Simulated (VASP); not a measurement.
# Sr3Mg (Fm-3m) in VASP: single point with PBEsol

Aim: the single point of Sr3Mg with PBEsol.

Everything below comes from runs of VASP 6.6.1. Logs are shortened: lines on timing, memory, paths and dates and some standing lists are left out, and cuts for length are marked.

### 1 The cell of the first run

The structure is cubic, space group Fm-3m (No. 225). The conventional cell has a = 9.105 Å, b = 9.105 Å, c = 9.105 Å, α = 90.00°, β = 90.00°, γ = 90.00°. Within 5.2 Å of Sr (site symmetry m-3m) lie 8 Sr at 3.94 Å and 6 Mg at 4.55 Å. Within 5.2 Å of Sr (site symmetry -43m) lie 10 Sr at 3.94 to 4.55 Å and 4 Mg at 3.94 Å. Mg (site symmetry m-3m) has 14 Sr at 3.94 to 4.55 Å within 5.2 Å.

### 2 Single point, PBEsol (strained)

File INCAR:

```
  PREC = Accurate
  ENCUT = 520
  EDIFF = 1E-7
  ISMEAR = 0
  SIGMA = 0.1
  LREAL = False
  LASPH = True
  NELM = 60
  ALGO = Fast
  ISIF = 2
  LWAVE = False
  LCHARG = False
  GGA = PS
  NBANDS = 24
```

File KPOINTS:

```
regular mesh
0
Gamma
  8 8 8
```

File POSCAR:

```
Sr3Mg
1.0
    0.0000000000      4.5526747313      4.5526747313
    4.5526747313      0.0000000000      4.5526747313
    4.5526747313      4.5526747313      0.0000000000
Sr Mg
3 1
Direct
    0.5000000000      0.5000000000      0.5000000000
    0.7500000000      0.7500000000      0.7500000000
    0.2500000000      0.2500000000      0.2500000000
    0.0000000000      0.0000000000      0.0000000000
```

Potentials or basis: VASP PAW PBE potentials, release 64 (Sr_sv, Mg).

The run is started by

```console
cat potpaw_PBE.64/Sr_sv/POTCAR potpaw_PBE.64/Mg/POTCAR > POTCAR
mpirun -np 1 vasp_std > vasp.out
```

OUTCAR:

```text
PREC = Accurate
   ENCUT = 520
   EDIFF = 1E-7
   ISMEAR = 0
   LREAL = False
   LASPH = True
   NELM = 60
   ISIF = 2
   GGA = PS

 ion  position               nearest neighbor table
   1  0.500  0.500  0.500-   3 3.94   3 3.94   3 3.94   2 3.94   3 3.94   2 3.94   2 3.94   2 3.94

   2  0.750  0.750  0.750-   1 3.94   1 3.94   1 3.94   1 3.94   4 3.94   4 3.94   4 3.94   4 3.94
                             3 4.55   3 4.55   3 4.55   3 4.55   3 4.55   3 4.55
   3  0.250  0.250  0.250-   4 3.94   4 3.94   4 3.94   1 3.94   4 3.94   1 3.94   1 3.94   1 3.94
                             2 4.55   2 4.55   2 4.55   2 4.55   2 4.55   2 4.55
   4  0.000  0.000  0.000-   2 3.94   2 3.94   2 3.94   2 3.94   3 3.94   3 3.94   3 3.94   3 3.94

  LATTYP: Found a face centered cubic cell.
 ALAT       =     9.1053494626

  Lattice vectors:

 A1 = (   0.0000000000,   4.5526747313,   4.5526747313)
 A2 = (   4.5526747313,   0.0000000000,   4.5526747313)
 A3 = (   4.5526747313,   4.5526747313,   0.0000000000)

Analysis of symmetry for initial positions (statically):
=====================================================================
 Subroutine PRICEL returns:
 Original cell was already a primitive cell.

 Routine SETGRP: Setting up the symmetry group for a
 face centered cubic supercell.

 Subroutine GETGRP returns: Found 48 space group operations
 (whereof 48 operations were pure point group operations)
 out of a pool of 48 trial point group operations.

The static configuration has the point symmetry O_h .

Analysis of symmetry for dynamics (positions and initial velocities):
=====================================================================
 Subroutine PRICEL returns:
 Original cell was already a primitive cell.

 Routine SETGRP: Setting up the symmetry group for a
 face centered cubic supercell.

 Subroutine GETGRP returns: Found 48 space group operations
 (whereof 48 operations were pure point group operations)
 out of a pool of 48 trial point group operations.

The dynamic configuration has the point symmetry O_h .

 Subroutine INISYM returns: Found 48 space group operations
 (whereof 48 operations are pure point group operations),
 and found     1 'primitive' translations

----------------------------------------------------------------------------------------

                                     Primitive cell

  volume of cell :     188.7252

  direct lattice vectors                    reciprocal lattice vectors
     0.000000000  4.552674731  4.552674731    -0.109825549  0.109825549  0.109825549
     4.552674731  0.000000000  4.552674731     0.109825549 -0.109825549  0.109825549
     4.552674731  4.552674731  0.000000000     0.109825549  0.109825549 -0.109825549

  length of vectors
     6.438454350  6.438454350  6.438454350     0.190223430  0.190223430  0.190223430

  position of ions in fractional coordinates (direct lattice)
     0.500000000  0.500000000  0.500000000
     0.750000000  0.750000000  0.750000000
     0.250000000  0.250000000  0.250000000
     0.000000000  0.000000000  0.000000000

  ion indices of the primitive-cell ions
   primitive index   ion index
                 1           1
                 2           2
                 3           3
                 4           4

----------------------------------------------------------------------------------------

 KPOINTS: regular mesh

Automatic generation of k-mesh.
 Grid dimensions read from file:
 generate k-points for:    8    8    8

 Generating k-lattice:

  Cartesian coordinates                     Fractional coordinates (reciprocal lattice)
    -0.013728194  0.013728194  0.013728194     0.125000000  0.000000000  0.000000000
     0.013728194 -0.013728194  0.013728194     0.000000000  0.125000000  0.000000000
     0.013728194  0.013728194 -0.013728194     0.000000000  0.000000000  0.125000000

  Length of vectors
     0.023777929  0.023777929  0.023777929

  Shift w.r.t. Gamma in fractional coordinates (k-lattice)
     0.000000000  0.000000000  0.000000000

 Subroutine IBZKPT returns following result:
 ===========================================

 Found     29 irreducible k-points:

 Following reciprocal coordinates:
            Coordinates               Weight
  0.000000  0.000000  0.000000      1.000000
  0.125000  0.000000  0.000000      8.000000
  0.250000  0.000000  0.000000      8.000000
  0.375000  0.000000  0.000000      8.000000
  0.500000  0.000000  0.000000      4.000000
  0.125000  0.125000  0.000000      6.000000
[... 16 lines left out ...]
  0.500000  0.250000  0.125000     48.000000
 -0.375000  0.250000  0.125000     24.000000
 [... further k-points ...]
   k-points           NKPTS =     29   k-points in BZ     NKDIM =     29   number of bands    NBANDS=     24
   number of dos      NEDOS =    301   number of ions     NIONS =      4
   total plane-waves  NPLWV = 110592
   dimension x,y,z NGX =    48 NGY =   48 NGZ =   48
   dimension x,y,z NGXF=    96 NGYF=   96 NGZF=   96
   ions per type =               3   1
   NGX,Y,Z   is equivalent  to a cutoff of  12.39, 12.39, 12.39 a.u.
   NGXF,Y,Z  is equivalent  to a cutoff of  24.79, 24.79, 24.79 a.u.
 SYSTEM =  unknown system
   PREC   = accura    normal or accurate (medium, high low for compatibility)
   ISTART =      0    job   : 0-new  1-cont  2-samecut
   ICHARG =      2    charge: 1-file 2-atom 10-const
   ISPIN  =      1    spin polarized calculation?
   LNONCOLLINEAR =      F non collinear calculations
   LSORBIT =      F    spin-orbit coupling
   LASPH  =      T    aspherical Exc in radial PAW
   ENCUT  =  520.0 eV  38.22 Ry    6.18 a.u.  11.97 11.97 11.97*2*pi/ulx,y,z
   NELM   =     60;   NELMIN=  2; NELMDL= -5     # of ELM steps
   EDIFF  = 0.1E-06   stopping-criterion for ELM
   LREAL  =      F    real-space projection
   EDIFFG = 0.1E-05   stopping-criterion for IOM
   NSW    =      0    number of steps for IOM
   IBRION =     -1    ionic relax: 0-MD 1-quasi-New 2-CG
   NFREE  =      0    steps in history (QN), initial steepest desc. (CG)
   ISIF   =      2    stress and relaxation
   ISYM   =      2    0-nonsym 1-usesym 2-fastsym
   POTIM  = 0.5000    time-step for ionic-motion
   TEBEG  =    0.0;   TEEND  =   0.0 temperature during run
   PSTRESS=    0.0 pullay stress
   NELECT =      32.0000    total number of electrons
   NUPDOWN=      -1.0000    fix difference up-down
   EMIN   =  10.00;   EMAX   =-10.00  energy-range for DOS
   EFERMI =   0.00;   METHOD = LEGACY
   ISMEAR =     0;   SIGMA  =   0.10  broadening in eV -4-tet -1-fermi 0-gaus
   EFERMI_NEDOS =   21; number of points for ismear=-14 and -15
   IALGO  =     68    algorithm
   IMIX   =      4    mixing-type and parameters
     AMIX     =   0.40;   BMIX     =  1.00
     AMIX_MAG =   1.60;   BMIX_MAG =  1.00
  volume/ion in A,a.u.               =      47.18       318.40
  Fermi-wavevector in a.u.,A,eV,Ry     =   0.906111  1.712302 11.170895  0.821038
  Thomas-Fermi vector in A             =   2.029760
   LORBIT       =      0    0 simple, 1 ext, 2 COOP (PROOUT), +10 PAW based schemes
   GGA     = PS    functional components
   LHFCALC =     F    Hartree Fock is set to
   AEXX    =    0.0000 exact exchange contribution
   IVDW    =     0    specifies the selected vdW correction
   LEPSILON=     F    determine dielectric tensor
   LRPA    =     F    only Hartree local field effects (RPA)
 non-spin polarized calculation
 RMM-DIIS sequential band-by-band and
 Gauss-broadening in eV      SIGMA  =   0.10
  energy-cutoff  :      520.00
  volume of cell :      188.73
 maximum number of plane-waves:      5104
   NGX = 23   NGY = 23   NGZ = 23

 number of electron      31.9999999 magnetization

 Free energy of the ion-electron system (eV)
  ---------------------------------------------------
  ext. energy  EPLUGINS =         0.00000000
  ---------------------------------------------------
  free energy    TOTEN  =        -6.98378619 eV

  energy without entropy =       -6.95967067  energy(sigma->0) =       -6.97172843

 E-fermi :   1.4697     XC(G=0):  -7.5868

 val. band max:        1.4671698448   @ k =   0.5000   0.2500   0.0000
 cond. band min:       1.4751782865   @ k =   0.2500   0.1250   0.0000
 fundamental gap:      0.0080084418
 Fermi energy:         1.4696648000

 k-point     1 :       0.0000    0.0000    0.0000
  band No.  band energies     occupation
      1     -35.0404      2.00000
      2     -34.8883      2.00000
      3     -34.8850      2.00000
      4     -17.0871      2.00000
      5     -17.0871      2.00000
      6     -17.0871      2.00000
[... 16 lines left out ...]
     23       4.9657      0.00000
     24       5.0105      0.00000

 k-point     2 :       0.1250    0.0000    0.0000
  band No.  band energies     occupation
      1     -35.0402      2.00000
      2     -34.8884      2.00000
      3     -34.8852      2.00000
      4     -17.0896      2.00000
      5     -17.0896      2.00000
      6     -17.0886      2.00000
[... 16 lines left out ...]
     23       4.4558      0.00000
     24       4.7338      0.00000

 k-point     3 :       0.2500    0.0000    0.0000
  band No.  band energies     occupation
      1     -35.0395      2.00000
      2     -34.8884      2.00000
      3     -34.8859      2.00000
      4     -17.0954      2.00000
      5     -17.0954      2.00000
      6     -17.0900      2.00000
[... 16 lines left out ...]
     23       4.1626      0.00000
     24       4.3540      0.00000

 k-point     4 :       0.3750    0.0000    0.0000
  band No.  band energies     occupation
      1     -35.0389      2.00000
      2     -34.8882      2.00000
      3     -34.8867      2.00000
      4     -17.1008      2.00000
      5     -17.1008      2.00000
      6     -17.0885      2.00000
[... 16 lines left out ...]
     23       3.9583      0.00000
     24       3.9583      0.00000

 k-point     5 :       0.5000    0.0000    0.0000
  band No.  band energies     occupation
      1     -35.0386      2.00000
      2     -34.8879      2.00000
      3     -34.8873      2.00000
      4     -17.1029      2.00000
      5     -17.1029      2.00000
      6     -17.0870      2.00000
[... 451 lines left out ...]
 k-point    22 :       0.3750    0.2500    0.1250
  band No.  band energies     occupation
      1     -35.0391      2.00000
      2     -34.8885      2.00000
      3     -34.8863      2.00000
      4     -17.1048      2.00000
      5     -17.1030      2.00000
      6     -17.0827      2.00000
[... 16 lines left out ...]
     23       4.0040      0.00000
     24       4.0836      0.00000

 k-point    23 :       0.5000    0.2500    0.1250
  band No.  band energies     occupation
      1     -35.0386      2.00000
      2     -34.8883      2.00000
      3     -34.8870      2.00000
      4     -17.1103      2.00000
      5     -17.1011      2.00000
      6     -17.0867      2.00000
[... 16 lines left out ...]
     23       3.6030      0.00000
     24       3.9662      0.00000

 k-point    24 :      -0.3750    0.2500    0.1250
  band No.  band energies     occupation
      1     -35.0383      2.00000
      2     -34.8879      2.00000
      3     -34.8876      2.00000
      4     -17.1124      2.00000
      5     -17.0974      2.00000
      6     -17.0908      2.00000
[... 16 lines left out ...]
     23       3.4813      0.00000
     24       3.7356      0.00000

 [... further k-points ...]
[... 5 lines left out ...]
  --------------------------------------------------------------------------------------
  -------------------------------------------------------------------------------------
  Total       -1.6936746     -1.6936746     -1.6936746     -0.0000000      0.0000000      0.0000000
  in kB      -14.3784043    -14.3784043    -14.3784043     -0.0000000      0.0000000      0.0000000
  external PRESSURE =     -14.3784043 kB  Pullay stress =       0.0000000 kB

 VOLUME and BASIS-vectors are now :
 -----------------------------------------------------------------------------
  energy-cutoff  :      520.00
  volume of cell :      188.73
      direct lattice vectors                 reciprocal lattice vectors
     0.000000000  4.552674731  4.552674731    -0.109825549  0.109825549  0.109825549
     4.552674731  0.000000000  4.552674731     0.109825549 -0.109825549  0.109825549
     4.552674731  4.552674731  0.000000000     0.109825549  0.109825549 -0.109825549

 POSITION                                       TOTAL-FORCE (eV/Angst)
 -----------------------------------------------------------------------------------
      4.55267      4.55267      4.55267         0.000000     -0.000000     -0.000000
      6.82901      6.82901      6.82901        -0.000000      0.000000      0.000000
      2.27634      2.27634      2.27634         0.000000     -0.000000     -0.000000
      0.00000      0.00000      0.00000         0.000000      0.000000     -0.000000
 -----------------------------------------------------------------------------------
    total drift:                               -0.000000     -0.000000     -0.000000

  FREE ENERGIE OF THE ION-ELECTRON SYSTEM (eV)
  ---------------------------------------------------
  free  energy   TOTEN  =        -6.9837861858 eV

  energy  without entropy=       -6.9596706706  energy(sigma->0) =       -6.97172843
```

Wall time 7.8 min (1 thread of Intel Xeon 8259CL, shared host); peak memory 0.4 GiB.

Results:

```yaml
Free_energy: -6.9838 eV
Pressure: -1.4 GPa
Band_gap_on_the_k_mesh: zero (bands 16 and 17 overlap by 0.12 eV)
```

Caveat: the cell differs from its parent crystal (strained); the PAW data sets were made with another functional, which shifts forces and pressure a little.
